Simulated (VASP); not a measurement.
# AlN (P6_3mc) in VASP: notebook

Aim: see how the results for AlN move with the level of theory and the settings. Levels: PBE, HSE06. Tasks: single point.

Everything below comes from runs of VASP 6.6.1. Logs are shortened: lines on timing, memory, paths and dates and some standing lists are left out, and cuts for length are marked.

### Step 1. The cell of the first run

The structure is hexagonal, space group P6_3mc (No. 186). The conventional cell has a = 3.130 Å, b = 3.130 Å, c = 5.017 Å, α = 90.00°, β = 90.00°, γ = 120.00°. Within 2.5 Å of Al (site symmetry 3m) lie 4 N at 1.90 to 1.91 Å. N (site symmetry 3m) has 4 Al at 1.90 to 1.91 Å within 2.5 Å.

### Step 2. Single point, PBE

Input file INCAR:

```
  ALGO = Normal
  EDIFF = 1E-6
  ENCUT = 520
  GGA = PE
  ISIF = 2
  ISMEAR = 0
  LASPH = True
  LCHARG = False
  LREAL = False
  LUSENCCL = False
  LWAVE = False
  NBANDS = 16
  NELM = 100
  PREC = Accurate
  SIGMA = 0.01
```

Input file KPOINTS:

```
k-points
0
Gamma
  6 6 4
```

Input file POSCAR:

```
AlN
1.0
    3.1297620228      0.0000000000      0.0000000000
   -1.5648810114      2.7104534195      0.0000000000
    0.0000000000      0.0000000000      5.0173158176
Al N
2 2
Direct
    0.3333333333      0.6666666667     -0.0007702259
    0.6666666667      0.3333333333      0.4992297741
    0.3333333333      0.6666666667      0.3807702259
    0.6666666667      0.3333333333      0.8807702259
```

Potentials or basis: VASP PAW PBE potentials, release 64 (Al, N).

Launch:

```bash
$ cat potpaw_PBE.64/Al/POTCAR potpaw_PBE.64/N/POTCAR > POTCAR
$ mpirun -np 1 vasp_std > vasp.out
```

OUTCAR:

```text
EDIFF = 1E-6
   ENCUT = 520
   GGA = PE
   ISIF = 2
   ISMEAR = 0
   LASPH = True
   LREAL = False
   NELM = 100
   PREC = Accurate

 ion  position               nearest neighbor table
   1  0.333  0.667  0.999-   4 1.90   4 1.90   4 1.90   3 1.91   2 3.09   2 3.09   2 3.09   2 3.09
                             2 3.09   2 3.09
   2  0.667  0.333  0.499-   3 1.90   3 1.90   3 1.90   4 1.91   1 3.09   1 3.09   1 3.09   1 3.09
                             1 3.09   1 3.09
   3  0.333  0.667  0.381-   2 1.90   2 1.90   2 1.90   1 1.91
   4  0.667  0.333  0.881-   1 1.90   1 1.90   1 1.90   2 1.91

  LATTYP: Found a hexagonal cell.
 ALAT       =     3.1297620228
 C/A-ratio  =     1.6030981848

  Lattice vectors:

 A1 = (   3.1297620228,   0.0000000000,   0.0000000000)
 A2 = (  -1.5648810114,   2.7104534195,   0.0000000000)
 A3 = (   0.0000000000,   0.0000000000,   5.0173158176)

Analysis of symmetry for initial positions (statically):
=====================================================================
 Subroutine PRICEL returns:
 Original cell was already a primitive cell.

 Routine SETGRP: Setting up the symmetry group for a
 hexagonal supercell.

 Subroutine GETGRP returns: Found 12 space group operations
 (whereof  6 operations were pure point group operations)
 out of a pool of 24 trial point group operations.

The static configuration has the point symmetry C_3v.
 The point group associated with its full space group is C_6v.

Analysis of symmetry for dynamics (positions and initial velocities):
=====================================================================
 Subroutine PRICEL returns:
 Original cell was already a primitive cell.

 Routine SETGRP: Setting up the symmetry group for a
 hexagonal supercell.

 Subroutine GETGRP returns: Found 12 space group operations
 (whereof  6 operations were pure point group operations)
 out of a pool of 24 trial point group operations.

The dynamic configuration has the point symmetry C_3v.
 The point group associated with its full space group is C_6v.

 Subroutine INISYM returns: Found 12 space group operations
 (whereof  6 operations are pure point group operations),
 and found     1 'primitive' translations

[... 93 lines left out ...]
   NELM   =    100;   NELMIN=  2; NELMDL= -5     # of ELM steps
   EDIFF  = 0.1E-05   stopping-criterion for ELM
   LREAL  =      F    real-space projection
   EDIFFG = 0.1E-04   stopping-criterion for IOM
   NSW    =      0    number of steps for IOM
   IBRION =     -1    ionic relax: 0-MD 1-quasi-New 2-CG
   NFREE  =      0    steps in history (QN), initial steepest desc. (CG)
   ISIF   =      2    stress and relaxation
   ISYM   =      2    0-nonsym 1-usesym 2-fastsym
   POTIM  = 0.5000    time-step for ionic-motion
   TEBEG  =    0.0;   TEEND  =   0.0 temperature during run
   PSTRESS=    0.0 pullay stress
   NELECT =      16.0000    total number of electrons
   NUPDOWN=      -1.0000    fix difference up-down
   EMIN   =  10.00;   EMAX   =-10.00  energy-range for DOS
   EFERMI =   0.00;   METHOD = LEGACY
   ISMEAR =     0;   SIGMA  =   0.01  broadening in eV -4-tet -1-fermi 0-gaus
   EFERMI_NEDOS =   21; number of points for ismear=-14 and -15
   IALGO  =     38    algorithm
   IMIX   =      4    mixing-type and parameters
     AMIX     =   0.40;   BMIX     =  1.00
     AMIX_MAG =   1.60;   BMIX_MAG =  1.00
  volume/ion in A,a.u.               =      10.64        71.81
  Fermi-wavevector in a.u.,A,eV,Ry     =   1.181517  2.232743 18.993489  1.395982
  Thomas-Fermi vector in A             =   2.317789
   LORBIT       =      0    0 simple, 1 ext, 2 COOP (PROOUT), +10 PAW based schemes
   GGA     = PE    functional components
   LHFCALC =     F    Hartree Fock is set to
   AEXX    =    0.0000 exact exchange contribution
   IVDW    =     0    specifies the selected vdW correction
   LEPSILON=     F    determine dielectric tensor
   LRPA    =     F    only Hartree local field effects (RPA)
 non-spin polarized calculation
 Gauss-broadening in eV      SIGMA  =   0.01
  energy-cutoff  :      520.00
  volume of cell :       42.56
 maximum number of plane-waves:      1170
 NGX is ok and might be reduce to    24
   NGX = 11   NGY = 11   NGZ = 19

 number of electron      15.9999998 magnetization

 Free energy of the ion-electron system (eV)
  ---------------------------------------------------
  ext. energy  EPLUGINS =         0.00000000
  ---------------------------------------------------
  free energy    TOTEN  =       -29.77913818 eV

  energy without entropy =      -29.77913818  energy(sigma->0) =      -29.77913818

 E-fermi :   6.0563     XC(G=0): -10.8285

 val. band max:        5.9690959041   @ k =   0.0000   0.0000   0.0000
 cond. band min:      10.0159164401   @ k =   0.0000   0.0000   0.0000
 fundamental gap:      4.0468205359
 Fermi energy:         6.0563139989

 k-point     1 :       0.0000    0.0000    0.0000
  band No.  band energies     occupation
      1      -9.1010      2.00000
      2      -7.0169      2.00000
      3       0.0614      2.00000
      4       5.1237      2.00000
      5       5.1237      2.00000
      6       5.7664      2.00000
[... 376 lines left out ...]
      3       1.1896      2.00000
      4       1.1896      2.00000
      5       2.1807      2.00000
      6       2.1807      2.00000
[... 8 lines left out ...]
     15      19.6849      0.00000
     16      19.6849      0.00000

------------------------ aborting loop because EDIFF is reached ----------------------------------------

  FORCE on cell =-STRESS in cart. coord.  units (eV):
  Direction    XX          YY          ZZ          XY          YZ          ZX
  --------------------------------------------------------------------------------------
  -------------------------------------------------------------------------------------
  Total       -0.0484312     -0.0484312     -0.0421647      0.0000000      0.0000000      0.0000000
  in kB       -1.8231009     -1.8231009     -1.5872112      0.0000000      0.0000000      0.0000000
  external PRESSURE =      -1.7444710 kB  Pullay stress =       0.0000000 kB

 VOLUME and BASIS-vectors are now :
 -----------------------------------------------------------------------------
  energy-cutoff  :      520.00
  volume of cell :       42.56
      direct lattice vectors                 reciprocal lattice vectors
     3.129762023  0.000000000  0.000000000     0.319513111  0.184470981 -0.000000000
    -1.564881011  2.710453419  0.000000000     0.000000000  0.368941961  0.000000000
     0.000000000  0.000000000  5.017315818     0.000000000 -0.000000000  0.199309758

 POSITION                                       TOTAL-FORCE (eV/Angst)
 -----------------------------------------------------------------------------------
     -0.00000      1.80697      5.01345         0.000000      0.000000     -0.000448
      1.56488      0.90348      2.50479        -0.000000     -0.000000     -0.000448
     -0.00000      1.80697      1.91044        -0.000000      0.000000      0.000448
      1.56488      0.90348      4.41910         0.000000     -0.000000      0.000448
 -----------------------------------------------------------------------------------
    total drift:                               -0.000000     -0.000000      0.000509

  FREE ENERGIE OF THE ION-ELECTRON SYSTEM (eV)
  ---------------------------------------------------
  free  energy   TOTEN  =       -29.7791381756 eV

  energy  without entropy=      -29.7791381756  energy(sigma->0) =      -29.77913818
```

OSZICAR:

```text
N       E                     dE             d eps       ncg     rms          rms(c)
DAV:   1     0.371492354192E+02    0.37149E+02   -0.72784E+03   672   0.890E+02
DAV:   2    -0.312080996198E+02   -0.68357E+02   -0.63877E+02   960   0.184E+02
DAV:   3    -0.344380565881E+02   -0.32300E+01   -0.32234E+01   864   0.410E+01
DAV:   4    -0.344579435157E+02   -0.19887E-01   -0.19886E-01   800   0.362E+00
DAV:   5    -0.344582106425E+02   -0.26713E-03   -0.26713E-03   864   0.424E-01    0.121E+01
DAV:   6    -0.297638143443E+02    0.46944E+01   -0.10682E+01   800   0.236E+01    0.412E+00
DAV:   7    -0.297909126474E+02   -0.27098E-01   -0.66364E-01   720   0.573E+00    0.292E+00
DAV:   8    -0.297838468435E+02    0.70658E-02   -0.62465E-02   744   0.230E+00    0.619E-01
DAV:   9    -0.297785805166E+02    0.52663E-02   -0.12552E-02   856   0.825E-01    0.252E-01
DAV:  10    -0.297792251516E+02   -0.64463E-03   -0.23953E-03   736   0.307E-01    0.138E-01
DAV:  11    -0.297791350595E+02    0.90092E-04   -0.19064E-04   792   0.105E-01    0.345E-02
DAV:  12    -0.297791383774E+02   -0.33179E-05   -0.12748E-05   744   0.284E-02    0.737E-03
DAV:  13    -0.297791381756E+02    0.20175E-06   -0.47231E-06   776   0.166E-02
   1 F= -.29779138E+02 E0= -.29779138E+02  d E =-.359997E-37
```

stdout:

```text
Offloading initialized ...    1 GPUs detected
 POSCAR found type information on POSCAR AlN
 POSCAR found :  2 types and       4 ions
 scaLAPACK will be used selectively (only on CPU)
 LDA part: xc-table for (Slater+PW92), standard interpolation
 POSCAR, INCAR and KPOINTS ok, starting setup
 FFT: planning ... GRIDC
 FFT: planning ... GRID_SOFT
 FFT: planning ... GRID
 WAVECAR not read
 entering main loop
```

Run time: 34 s. Hardware: 1 × NVIDIA H100 80GB with 1 thread of AMD EPYC 7R13 (Zen 3), shared host; peak memory 1.2 GiB.

What came out:

```yaml
Free_energy: -29.7791 eV
Pressure: -0.2 GPa
Band_gap_on_the_k_mesh: 4.05 eV
```

### Step 3. Single point, HSE06

POSCAR is that of step 2.

Input file INCAR.step1:

```
SYSTEM = AlN
ALGO = Normal
EDIFF = 1E-5
ENCUT = 520
GGA = PE
ISIF = 2
ISMEAR = 0
LASPH = .True.
LREAL = .False.
LUSENCCL = .False.
LWAVE = .True.
NBANDS = 16
NELM = 80
PREC = Accurate
SIGMA = 0.01
```

Input file INCAR.step2:

```
SYSTEM = AlN
ALGO = Normal
EDIFF = 1E-6
ENCUT = 520
GGA = PE
HFSCREEN = 0.2079
ISIF = 2
ISMEAR = 0
ISTART = 1
LASPH = .True.
LCHARG = .True.
LELF = .True.
LHFCALC = .True.
LREAL = .False.
LUSENCCL = .False.
LVHAR = .True.
LWAVE = .False.
NBANDS = 16
NELM = 80
PREC = Accurate
PRECFOCK = Normal
SIGMA = 0.01
```

Input file KPOINTS:

```
k-points
0
Gamma
  6 6 4
  0 0 0
```

Potentials or basis: VASP PAW PBE potentials, release 64 (Al, N).

Launch:

```bash
$ cat potpaw_PBE.64/Al/POTCAR potpaw_PBE.64/N/POTCAR > POTCAR
$ cp INCAR.step1 INCAR
$ mpirun -np 1 vasp_std > vasp.out
$ cp INCAR.step2 INCAR
$ mpirun -np 1 vasp_std > vasp.out
```

It took 36 min on 1 × NVIDIA H100 80GB with 1 thread of AMD EPYC 7R13 (Zen 3), shared host; peak memory 1.2 GiB.

The run converged. Its results:

* Free energy: -34.8768 eV
* Pressure: -5.4 GPa
* Band gap on the k mesh: 5.38 eV

Forces in eV/Å, atoms in the order of the input:
```
Al   0.000  0.000  0.002
Al   0.000  0.000  0.002
N    0.000  0.000 -0.002
N    0.000  0.000 -0.002
```

Levels at points of the mesh, in eV from the valence-band top:
```tsv
k point	band 5	band 6	band 7	band 8	band 9	band 10	band 11	band 12
(0.00, 0.00, 0.00)	-0.94	-0.22	-0.22	0.00	5.38	7.96	12.29	12.63
(0.50, 0.00, 0.00)	-3.59	-2.26	-1.86	-0.76	7.10	7.11	9.54	11.92
(0.00, 0.00, 0.50)	-0.59	-0.59	-0.59	-0.59	7.77	7.77	11.83	11.83
(0.50, 0.00, 0.50)	-1.59	-1.59	-1.47	-1.47	6.57	6.57	10.66	10.66
```

Caveat: the cell stands under tension; the PAW data sets were made with another functional, which shifts forces and pressure a little.
